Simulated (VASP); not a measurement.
Cs2S3:

```xyz
10
Lattice="3.8560 -5.4695 0.0000 3.8560 5.4695 0.0000 0.0000 0.0000 8.1110" Properties=species:S:1:pos:R:3 pbc="T T T"
Cs    3.8560    4.3373    0.2806
Cs    3.8560   -4.3373    4.3361
Cs    3.8560   -0.7362    2.5639
Cs    3.8560    0.7362    6.6194
S     3.8560   -3.1636    0.0000
S     3.8560    3.1636    4.0555
S     1.6943    1.8071    1.1753
S     6.0177   -1.8071    5.2308
S     6.0177    1.8071    1.1753
S     1.6943   -1.8071    5.2308
```

| Item | Value |
| --- | --- |
| Program | VASP 6.6.1 |
| Task | relaxation of cell and atoms |
| Functional | PBE |
| Potentials or basis | VASP PAW PBE potentials, release 64 (Cs_sv, S) |
| Cutoff | 520 eV |
| k mesh | 4 × 4 × 4 |
| Occupations | gaussian, width 0.1 eV |
| Spin | no spin polarisation |

At the start: pressure 0.4 GPa; volume 34.21 Å³/atom.

How do energy, volume and symmetry change on relaxing?

Over 39 steps the energy falls by 11.0 meV/atom and the volume is 36.93 Å³/atom (+8.0 %); space group Cmc2_1 (No. 36, to 0.05 Å).

Step by step:
| step | energy change (eV) | largest force (eV/Å) | pressure (GPa) | volume (Å³) |
| --- | --- | --- | --- | --- |
| 1 | 0.0000 | 0.5715 | 0.42 | 342.13 |
| 2 | -0.0472 | 0.1012 | 0.64 | 346.54 |
| 3 | -0.0512 | 0.1674 | 0.74 | 348.21 |
| 4 | -0.0811 | 0.0948 | 0.17 | 358.28 |
| 5 | -0.0848 | 0.0992 | -0.08 | 363.19 |
| 6 | -0.0900 | 0.0899 | -0.05 | 363.95 |
| 7 | -0.0977 | 0.0703 | 0.02 | 365.59 |
| 8 | -0.0970 | 0.2060 | 0.18 | 368.81 |
| 9 | -0.1001 | 0.1181 | 0.09 | 367.13 |
| 10 | -0.1016 | 0.0833 | -0.11 | 369.21 |
| 11 | -0.1021 | 0.0465 | -0.05 | 368.54 |
| 12 | -0.1030 | 0.0423 | -0.03 | 368.29 |
| 13 | -0.1046 | 0.0375 | 0.02 | 367.54 |
| 14 | -0.1030 | 0.0801 | 0.12 | 366.05 |
| 15 | -0.1049 | 0.0417 | 0.05 | 367.17 |
| 16 | -0.1058 | 0.0542 | 0.01 | 367.56 |
| 17 | -0.1065 | 0.0786 | -0.04 | 368.19 |
| 18 | -0.1071 | 0.0274 | 0.02 | 368.00 |
| 19 | -0.1071 | 0.0302 | 0.02 | 367.99 |
| 20 | -0.1074 | 0.0249 | 0.01 | 368.14 |
| 21 | -0.1079 | 0.0249 | -0.02 | 368.60 |
| 22 | -0.1075 | 0.0422 | -0.08 | 369.51 |
| 23 | -0.1079 | 0.0264 | -0.04 | 368.85 |
| 24 | -0.1082 | 0.0278 | -0.03 | 368.74 |
| 25 | -0.1087 | 0.0436 | 0.01 | 368.41 |
| 26 | -0.1085 | 0.0894 | 0.09 | 367.73 |
| 27 | -0.1088 | 0.0586 | 0.04 | 368.16 |
| 28 | -0.1091 | 0.0388 | 0.02 | 368.21 |
| 29 | -0.1092 | 0.0178 | -0.01 | 368.31 |
| 30 | -0.1092 | 0.0177 | -0.01 | 368.31 |
| 31 | -0.1093 | 0.0171 | 0.00 | 368.28 |
| 32 | -0.1094 | 0.0156 | 0.01 | 368.19 |
| 33 | -0.1095 | 0.0128 | 0.03 | 368.01 |
| 34 | -0.1096 | 0.0120 | 0.02 | 368.10 |
| 35 | -0.1096 | 0.0175 | 0.00 | 368.38 |
| 36 | -0.1096 | 0.0237 | -0.01 | 368.47 |
| 37 | -0.1097 | 0.0210 | -0.01 | 368.56 |
| 38 | -0.1098 | 0.0127 | -0.01 | 368.82 |
| 39 | -0.1099 | 0.0090 | -0.01 | 369.35 |

Final structure:
```
Cs S
1.0
     3.91337   -5.55108    0.00000
     3.91337    5.55108    0.00000
     0.00000    0.00000    8.50116
Cs S
4 6
Direct
  0.10415 0.89585 0.02702
  0.89585 0.10415 0.52702
  0.57406 0.42594 0.30675
  0.42594 0.57406 0.80675
  0.79689 0.20311 0.01324
  0.20311 0.79689 0.51324
  0.05506 0.37969 0.14675
  0.94494 0.62031 0.64675
  0.62031 0.94494 0.14675
  0.37969 0.05506 0.64675
```

Time and hardware: the PBE cell relaxation behind this (10 atoms in its input) took 26 min (wall time) on 4 MPI ranks of AMD EPYC 9R45 (Zen 5). Launch command: `mpirun -np 4 vasp_std > vasp.out`. The host was shared, so the time is rough.
